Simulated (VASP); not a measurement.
# Ag5P3H3O12 (a cell with a defect) in VASP: molecular dynamics with PBE+D3(BJ)

Aim: the molecular dynamics of Ag5P3H3O12 (a cell with a defect) with PBE+D3(BJ).

All numbers are computed with VASP 6.6.1; they aren't measurements. Logs are shortened: lines on timing, memory, paths and dates and some standing lists are left out, and cuts for length are marked.

## Step 1: The cell of the first run

The cell holds a defect, 23 atoms: a = 6.190 Å, b = 6.190 Å, c = 9.015 Å, α = 90.00°, β = 90.00°, γ = 120.00°.

## Step 2: Molecular dynamics, PBE+D3(BJ)

File INCAR:

```
SYSTEM = Ag5P3H3O12
PREC = Accurate
ENCUT = 520
EDIFF = 1E-5
ISMEAR = -1
SIGMA = 0.05
LREAL = Auto
LASPH = .True.
NELM = 100
ALGO = Normal
ISIF = 2
LWAVE = .False.
LCHARG = .True.
GGA = PE
IVDW = 12
NBANDS = 90
IBRION = 0
NSW = 40
POTIM = 0.75
TEBEG = 1200.0
TEEND = 1200.0
ISYM = 0
NELMIN = 4
RANDOM_SEED = 408031 0 0
MDALGO = 3
LANGEVIN_GAMMA = 50 50 50 50
```

File KPOINTS:

```
Automatic mesh
0
Gamma
  2 2 1
  0 0 0
```

File POSCAR:

```
Ag5P3H3O12
1.0
    6.1900000000      0.0000000000      0.0000000000
   -3.0950000000      5.3606970000      0.0000000000
    0.0000000000      0.0000000000      9.0150000000
Ag H P O
5 3 3 12
Direct
    0.9182000000      0.0818000000      0.3333333000
    0.9182000000      0.8364000000      0.6666667000
    0.1636000000      0.0818000000      0.0000000000
    0.2051000000      0.4102000000      0.6666667000
    0.5898000000      0.7949000000      0.0000000000
    0.6200000000      0.2400000000      0.1666667000
    0.7600000000      0.3800000000      0.5000000000
    0.6200000000      0.3800000000      0.8333333000
    0.5087000000      0.4913000000      0.3333333000
    0.5087000000      0.0174000000      0.6666667000
    0.9826000000      0.4913000000      0.0000000000
    0.2667000000      0.4123000000      0.4147000000
    0.5877000000      0.8544000000      0.7480333000
    0.1456000000      0.7333000000      0.0813667000
    0.5877000000      0.7333000000      0.2519667000
    0.1456000000      0.4123000000      0.9186333000
    0.2667000000      0.8544000000      0.5853000000
    0.4609000000      0.2750000000      0.2247000000
    0.7250000000      0.1859000000      0.5580333000
    0.8141000000      0.5391000000      0.8913667000
    0.7250000000      0.5391000000      0.4419667000
    0.8141000000      0.2750000000      0.1086333000
    0.4609000000      0.1859000000      0.7753000000
```

Potentials or basis: VASP PAW PBE potentials, release 64 (Ag, H, P, O).

Run with:

```console
$ cat potpaw_PBE.64/Ag/POTCAR potpaw_PBE.64/H/POTCAR potpaw_PBE.64/P/POTCAR potpaw_PBE.64/O/POTCAR > POTCAR
$ mpirun -np 1 vasp_std > vasp.out
```

OUTCAR:

```text
SYSTEM = Ag5P3H3O12
   PREC = Accurate
   ENCUT = 520
   EDIFF = 1E-5
   ISMEAR = -1
   LREAL = Auto
   LASPH = .True.
   NELM = 100
   ISIF = 2
   GGA = PE
   IVDW = 12
   IBRION = 0
   NSW = 40
   POTIM = 0.75
   TEBEG = 1200.0
   ISYM = 0
   NELMIN = 4
 IVDW          = 12

 ion  position               nearest neighbor table
   1  0.918  0.082  0.333-  15 2.23  12 2.23  22 2.59  19 2.59   9 3.24   9 3.24   3 3.37   2 3.37
                             5 3.56   4 3.56
   2  0.918  0.836  0.667-  13 2.23  17 2.23  21 2.59  20 2.59   4 3.08  10 3.24  10 3.24   3 3.37
                             1 3.37   5 3.56
   3  0.164  0.082  0.000-  14 2.23  16 2.23  18 2.59  23 2.59   5 3.08  11 3.24  11 3.24   2 3.37
                             1 3.37   4 3.56
   4  0.205  0.410  0.667-  16 2.30  12 2.30  13 2.68  17 2.68  23 2.76  19 2.76   2 3.08  10 3.26
                             3 3.56   1 3.56
   5  0.590  0.795  0.000-  15 2.30  13 2.30  16 2.68  14 2.68  22 2.76  20 2.76   3 3.08  11 3.26
                             1 3.56   2 3.56
   6  0.620  0.240  0.167-  18 1.23  22 1.23
   7  0.760  0.380  0.500-  19 1.23  21 1.23
   8  0.620  0.380  0.833-  23 1.23  20 1.23
   9  0.509  0.491  0.333-  15 1.51  12 1.51  18 1.56  21 1.56   1 3.24   1 3.24
  10  0.509  0.017  0.667-  13 1.51  17 1.51  23 1.56  19 1.56   2 3.24   2 3.24   4 3.26
  11  0.983  0.491  0.000-  14 1.51  16 1.51  22 1.56  20 1.56   3 3.24   3 3.24   5 3.26
  12  0.267  0.412  0.415-   9 1.51   1 2.23   4 2.30
  13  0.588  0.854  0.748-  10 1.51   2 2.23   5 2.30   4 2.68
  14  0.146  0.733  0.081-  11 1.51   3 2.23   5 2.68
  15  0.588  0.733  0.252-   9 1.51   1 2.23   5 2.30
  16  0.146  0.412  0.919-  11 1.51   3 2.23   4 2.30   5 2.68
  17  0.267  0.854  0.585-  10 1.51   2 2.23   4 2.68
  18  0.461  0.275  0.225-   6 1.23   9 1.56   3 2.59
  19  0.725  0.186  0.558-   7 1.23  10 1.56   1 2.59   4 2.76
  20  0.814  0.539  0.891-   8 1.23  11 1.56   2 2.59   5 2.76
  21  0.725  0.539  0.442-   7 1.23   9 1.56   2 2.59
  22  0.814  0.275  0.109-   6 1.23  11 1.56   1 2.59   5 2.76
  23  0.461  0.186  0.775-   8 1.23  10 1.56   3 2.59   4 2.76

IMPORTANT INFORMATION: All symmetrisations will be switched off!
NOSYMM: (Re-)initialisation of all symmetry stuff for point group C_1.

----------------------------------------------------------------------------------------

                                     Primitive cell

  volume of cell :     299.1422

  direct lattice vectors                    reciprocal lattice vectors
     6.190000000  0.000000000  0.000000000     0.161550889  0.093271453  0.000000000
    -3.095000000  5.360697000  0.000000000     0.000000000  0.186542907  0.000000000
     0.000000000  0.000000000  9.015000000     0.000000000  0.000000000  0.110926234

  length of vectors
     6.190000000  6.189999784  9.015000000     0.186542900  0.186542907  0.110926234

  position of ions in fractional coordinates (direct lattice)
     0.918200000  0.081800000  0.333333300
     0.918200000  0.836400000  0.666666700
     0.163600000  0.081800000  0.000000000
     0.205100000  0.410200000  0.666666700
     0.589800000  0.794900000  0.000000000
     0.620000000  0.240000000  0.166666700
[... 15 lines left out ...]
     0.814100000  0.275000000  0.108633300
     0.460900000  0.185900000  0.775300000

  ion indices of the primitive-cell ions
   primitive index   ion index
                 1           1
                 2           2
                 3           3
                 4           4
                 5           5
                 6           6
[... 15 lines left out ...]
                22          22
                23          23

----------------------------------------------------------------------------------------

 KPOINTS: Automatic mesh

Automatic generation of k-mesh.
 Grid dimensions read from file:
 generate k-points for:    2    2    1

 Generating k-lattice:

  Cartesian coordinates                     Fractional coordinates (reciprocal lattice)
     0.080775444  0.046635727  0.000000000     0.500000000  0.000000000  0.000000000
     0.000000000  0.093271453  0.000000000     0.000000000  0.500000000  0.000000000
     0.000000000  0.000000000  0.110926234     0.000000000  0.000000000  1.000000000

  Length of vectors
     0.093271450  0.093271453  0.110926234

  Shift w.r.t. Gamma in fractional coordinates (k-lattice)
     0.000000000  0.000000000  0.000000000

 Subroutine IBZKPT returns following result:
 ===========================================

 Found      4 irreducible k-points:

 Following reciprocal coordinates:
            Coordinates               Weight
  0.000000  0.000000  0.000000      1.000000
  0.500000  0.000000  0.000000      1.000000
  0.000000  0.500000  0.000000      1.000000
  0.500000  0.500000  0.000000      1.000000
   k-points           NKPTS =      4   k-points in BZ     NKDIM =      4   number of bands    NBANDS=     90
   number of dos      NEDOS =    301   number of ions     NIONS =     23
   total plane-waves  NPLWV = 161280
   dimension x,y,z NGX =    48 NGY =   48 NGZ =   70
   dimension x,y,z NGXF=    96 NGYF=   96 NGZF=  140
   ions per type =               5   3   3  12
   NGX,Y,Z   is equivalent  to a cutoff of  12.89, 12.89, 12.91 a.u.
   NGXF,Y,Z  is equivalent  to a cutoff of  25.78, 25.78, 25.82 a.u.
 SYSTEM =  Ag5P3H3O12
   PREC   = accura    normal or accurate (medium, high low for compatibility)
   ISTART =      0    job   : 0-new  1-cont  2-samecut
   ICHARG =      2    charge: 1-file 2-atom 10-const
   ISPIN  =      1    spin polarized calculation?
   LNONCOLLINEAR =      F non collinear calculations
   LSORBIT =      F    spin-orbit coupling
   LASPH  =      T    aspherical Exc in radial PAW
   ENCUT  =  520.0 eV  38.22 Ry    6.18 a.u.  11.51 11.51 16.76*2*pi/ulx,y,z
   NELM   =    100;   NELMIN=  4; NELMDL= -5     # of ELM steps
   EDIFF  = 0.1E-04   stopping-criterion for ELM
   LREAL  =      T    real-space projection
   EDIFFG = 0.1E-03   stopping-criterion for IOM
   NSW    =     40    number of steps for IOM
   IBRION =      0    ionic relax: 0-MD 1-quasi-New 2-CG
   NFREE  =      0    steps in history (QN), initial steepest desc. (CG)
   ISIF   =      2    stress and relaxation
   ISYM   =      0    0-nonsym 1-usesym 2-fastsym
   POTIM  = 0.7500    time-step for ionic-motion
   TEBEG  = 1200.0;   TEEND  =1200.0 temperature during run
   PSTRESS=    0.0 pullay stress
   NELECT =     145.0000    total number of electrons
   NUPDOWN=      -1.0000    fix difference up-down
   EMIN   =  10.00;   EMAX   =-10.00  energy-range for DOS
   EFERMI =   0.00;   METHOD = LEGACY
   ISMEAR =    -1;   SIGMA  =   0.05  broadening in eV -4-tet -1-fermi 0-gaus
   EFERMI_NEDOS =   21; number of points for ismear=-14 and -15
   IALGO  =     38    algorithm
   IMIX   =      4    mixing-type and parameters
     AMIX     =   0.40;   BMIX     =  1.00
     AMIX_MAG =   1.60;   BMIX_MAG =  1.00
  volume/ion in A,a.u.               =      13.01        87.77
  Fermi-wavevector in a.u.,A,eV,Ry     =   1.285992  2.430173 22.500983  1.653776
  Thomas-Fermi vector in A             =   2.418093
   LORBIT       =      0    0 simple, 1 ext, 2 COOP (PROOUT), +10 PAW based schemes
   GGA     = PE    functional components
   LHFCALC =     F    Hartree Fock is set to
   AEXX    =    0.0000 exact exchange contribution
   IVDW    =    12    specifies the selected vdW correction
   LEPSILON=     F    determine dielectric tensor
   LRPA    =     F    only Hartree local field effects (RPA)
 molecular dynamics for ions
 non-spin polarized calculation
  energy-cutoff  :      520.00
  volume of cell :      299.14
 maximum number of plane-waves:      8061
 NGX is ok and might be reduce to    48
   NGX = 23   NGY = 23   NGZ = 33

--------------------------------------- Ionic step        1  -------------------------------------------

 number of electron     145.0000003 magnetization

 Free energy of the ion-electron system (eV)
  ---------------------------------------------------
  ext. energy  EPLUGINS =         0.00000000
  ---------------------------------------------------
  free energy    TOTEN  =      -127.39759827 eV

  energy without entropy =     -127.31007043  energy(sigma->0) =     -127.35383435

------------------------ aborting loop because EDIFF is reached ----------------------------------------

 Edisp (eV)   -4.02782

 E8    (eV) :    -1.4468

  FORCE on cell =-STRESS in cart. coord.  units (eV):
  Direction    XX          YY          ZZ          XY          YZ          ZX
  --------------------------------------------------------------------------------------
  -------------------------------------------------------------------------------------
  Total       0.56392    -0.09651    -1.84331    -0.56614     0.15817     0.11223
  in kB       3.02028    -0.51688    -9.87260    -3.03220     0.84714     0.60110
  external pressure =       -2.46 kB  Pullay stress =        0.00 kB
[... 186 lines left out ...]
  ENERGY OF THE ELECTRON-ION-THERMOSTAT SYSTEM (eV)
  ---------------------------------------------------
% ion-electron   TOTEN  =      -131.352907  see above
  kinetic energy EKIN   =         3.853777
  kin. lattice  EKIN_LAT=         0.000000  (temperature 1296.26 K)
  nose potential ES     =         0.000000
  nose kinetic   EPS    =         0.000000
  ---------------------------------------------------
  total energy   ETOTAL =      -127.499129 eV

[... ionic steps 4 to 37 ...]

--------------------------------------- Ionic step       38  -------------------------------------------

 number of electron     145.0000013 magnetization

------------------------ aborting loop because EDIFF is reached ----------------------------------------

 Edisp (eV)   -4.05021

 E8    (eV) :    -1.4527
[... 123 lines left out ...]
  ENERGY OF THE ELECTRON-ION-THERMOSTAT SYSTEM (eV)
  ---------------------------------------------------
% ion-electron   TOTEN  =      -130.490112  see above
  kinetic energy EKIN   =         3.124750
  kin. lattice  EKIN_LAT=         0.000000  (temperature 1051.04 K)
  nose potential ES     =         0.000000
  nose kinetic   EPS    =         0.000000
  ---------------------------------------------------
  total energy   ETOTAL =      -127.365362 eV

--------------------------------------- Ionic step       40  -------------------------------------------

 number of electron     145.0000005 magnetization

 Free energy of the ion-electron system (eV)
  ---------------------------------------------------
  ext. energy  EPLUGINS =         0.00000000
  ---------------------------------------------------
  free energy    TOTEN  =      -126.37670331 eV

  energy without entropy =     -126.29762865  energy(sigma->0) =     -126.33716598

 E-fermi :   2.5350     XC(G=0):  -9.6894

 val. band max:        2.5071680497   @ k =   0.0000   0.0000   0.0000
 cond. band min:       2.6021228338   @ k =   0.5000   0.5000   0.0000
 fundamental gap:      0.0949547841
 Fermi energy:         2.5350348251

 k-point     1 :       0.0000    0.0000    0.0000
  band No.  band energies     occupation
      1     -19.3193      2.00000
      2     -19.1527      2.00000
      3     -18.3028      2.00000
      4     -17.5427      2.00000
      5     -17.4679      2.00000
      6     -16.5876      2.00000
[... 76 lines left out ...]
     83       9.7272      0.00000
     84       9.9200      0.00000

 k-point     2 :       0.5000    0.0000    0.0000
  band No.  band energies     occupation
      1     -19.2965      2.00000
      2     -19.1409      2.00000
      3     -18.3033      2.00000
      4     -17.5438      2.00000
      5     -17.4606      2.00000
      6     -16.6229      2.00000
[... 76 lines left out ...]
     83       9.5021      0.00000
     84       9.7584      0.00000

 k-point     3 :       0.0000    0.5000    0.0000
  band No.  band energies     occupation
      1     -19.2845      2.00000
      2     -19.1572      2.00000
      3     -18.2930      2.00000
      4     -17.5854      2.00000
      5     -17.4640      2.00000
      6     -16.5995      2.00000
[... 76 lines left out ...]
     83       9.6497      0.00000
     84       9.7856      0.00000

 k-point     4 :       0.5000    0.5000    0.0000
  band No.  band energies     occupation
      1     -19.2837      2.00000
      2     -19.1563      2.00000
      3     -18.3008      2.00000
      4     -17.5550      2.00000
      5     -17.4536      2.00000
      6     -16.6601      2.00000
[... 76 lines left out ...]
     83       9.5366      0.00000
     84       9.7057      0.00000
 [bands above 84 left out]

------------------------ aborting loop because EDIFF is reached ----------------------------------------

 Edisp (eV)   -4.05027

 E8    (eV) :    -1.4526

  FORCE on cell =-STRESS in cart. coord.  units (eV):
  Direction    XX          YY          ZZ          XY          YZ          ZX
  --------------------------------------------------------------------------------------
  -------------------------------------------------------------------------------------
  Total       3.85291    -4.96755    -2.80188    -3.72245    -1.89668    -0.63757
  in kB      20.63582   -26.60572   -15.00660   -19.93712   -10.15843    -3.41479
  external pressure =       -6.99 kB  Pullay stress =        0.00 kB
[... 44 lines left out ...]
  ENERGY OF THE ELECTRON-ION-THERMOSTAT SYSTEM (eV)
  ---------------------------------------------------
% ion-electron   TOTEN  =      -130.426974  see above
  kinetic energy EKIN   =         3.026627
  kin. lattice  EKIN_LAT=         0.000000  (temperature 1018.04 K)
  nose potential ES     =         0.000000
  nose kinetic   EPS    =         0.000000
  ---------------------------------------------------
  total energy   ETOTAL =      -127.400346 eV
```

Wall time 30 min (1 thread of Intel Xeon 6975P-C (Granite Rapids), shared host); peak memory 0.62 GiB.

What came out:

```yaml
Dispersion_energy_per_atom: -0.176 eV
```

Step by step:
| step | potential energy change (eV) | largest force (eV/Å) | pressure (GPa) | volume (Å³) | temperature (K) |
| --- | --- | --- | --- | --- | --- |
| 1 | 0.0000 | 2.4266 | -0.25 | 299.14 | 1224 |
| 2 | 0.0245 | 2.7926 | -0.23 | 299.14 | 1257 |
| 3 | 0.0725 | 3.4082 | -0.07 | 299.14 | 1296 |
| 4 | 0.1642 | 3.9629 | 0.27 | 299.14 | 1377 |
| 5 | 0.3403 | 4.3025 | 0.68 | 299.14 | 1354 |
| 6 | 0.5790 | 4.4691 | 1.11 | 299.14 | 1305 |
| 7 | 0.9310 | 4.9981 | 1.56 | 299.14 | 1283 |
| 8 | 1.2246 | 7.0218 | 1.74 | 299.14 | 1151 |
| 9 | 1.1576 | 6.2737 | 1.13 | 299.14 | 1050 |
| 10 | 1.0053 | 6.6438 | 0.39 | 299.14 | 1024 |
| 11 | 0.8974 | 6.7716 | -0.35 | 299.14 | 1017 |
| 12 | 0.7973 | 6.5917 | -1.01 | 299.14 | 1002 |
| 13 | 0.7219 | 6.2395 | -1.58 | 299.14 | 923 |
| 14 | 0.6641 | 5.8794 | -1.98 | 299.14 | 814 |
| 15 | 0.5945 | 5.4906 | -2.24 | 299.14 | 826 |
| 16 | 0.5211 | 5.0727 | -2.44 | 299.14 | 887 |
| 17 | 0.4666 | 4.8169 | -2.47 | 299.14 | 911 |
| 18 | 0.4673 | 4.7931 | -2.40 | 299.14 | 895 |
| 19 | 0.5154 | 4.8996 | -2.23 | 299.14 | 873 |
| 20 | 0.5827 | 4.8864 | -1.98 | 299.14 | 872 |
| 21 | 0.6424 | 4.7514 | -1.76 | 299.14 | 786 |
| 22 | 0.6441 | 4.5855 | -1.69 | 299.14 | 680 |
| 23 | 0.6138 | 4.4548 | -1.84 | 299.14 | 634 |
| 24 | 0.5885 | 4.2622 | -1.94 | 299.14 | 662 |
| 25 | 0.5881 | 4.0935 | -2.10 | 299.14 | 748 |
| 26 | 0.6051 | 3.7813 | -2.29 | 299.14 | 796 |
| 27 | 0.6514 | 3.5749 | -2.36 | 299.14 | 756 |
| 28 | 0.7111 | 3.2793 | -2.38 | 299.14 | 732 |
| 29 | 0.7801 | 3.4307 | -2.34 | 299.14 | 760 |
| 30 | 0.8453 | 3.6735 | -2.30 | 299.14 | 789 |
| 31 | 0.8804 | 3.8736 | -2.25 | 299.14 | 788 |
| 32 | 0.9119 | 4.0324 | -2.18 | 299.14 | 822 |
| 33 | 0.9441 | 4.1402 | -2.09 | 299.14 | 913 |
| 34 | 0.9484 | 4.0687 | -1.93 | 299.14 | 883 |
| 35 | 0.9501 | 4.3313 | -1.77 | 299.14 | 803 |
| 36 | 0.9476 | 4.6135 | -1.54 | 299.14 | 823 |
| 37 | 0.9132 | 4.8466 | -1.29 | 299.14 | 906 |
| 38 | 0.8908 | 5.2405 | -1.12 | 299.14 | 1021 |
| 39 | 0.9353 | 5.6605 | -0.87 | 299.14 | 1051 |
| 40 | 0.9984 | 5.9846 | -0.70 | 299.14 | 1018 |

Caveat: the k points lie up to 0.70 Å⁻¹ apart.
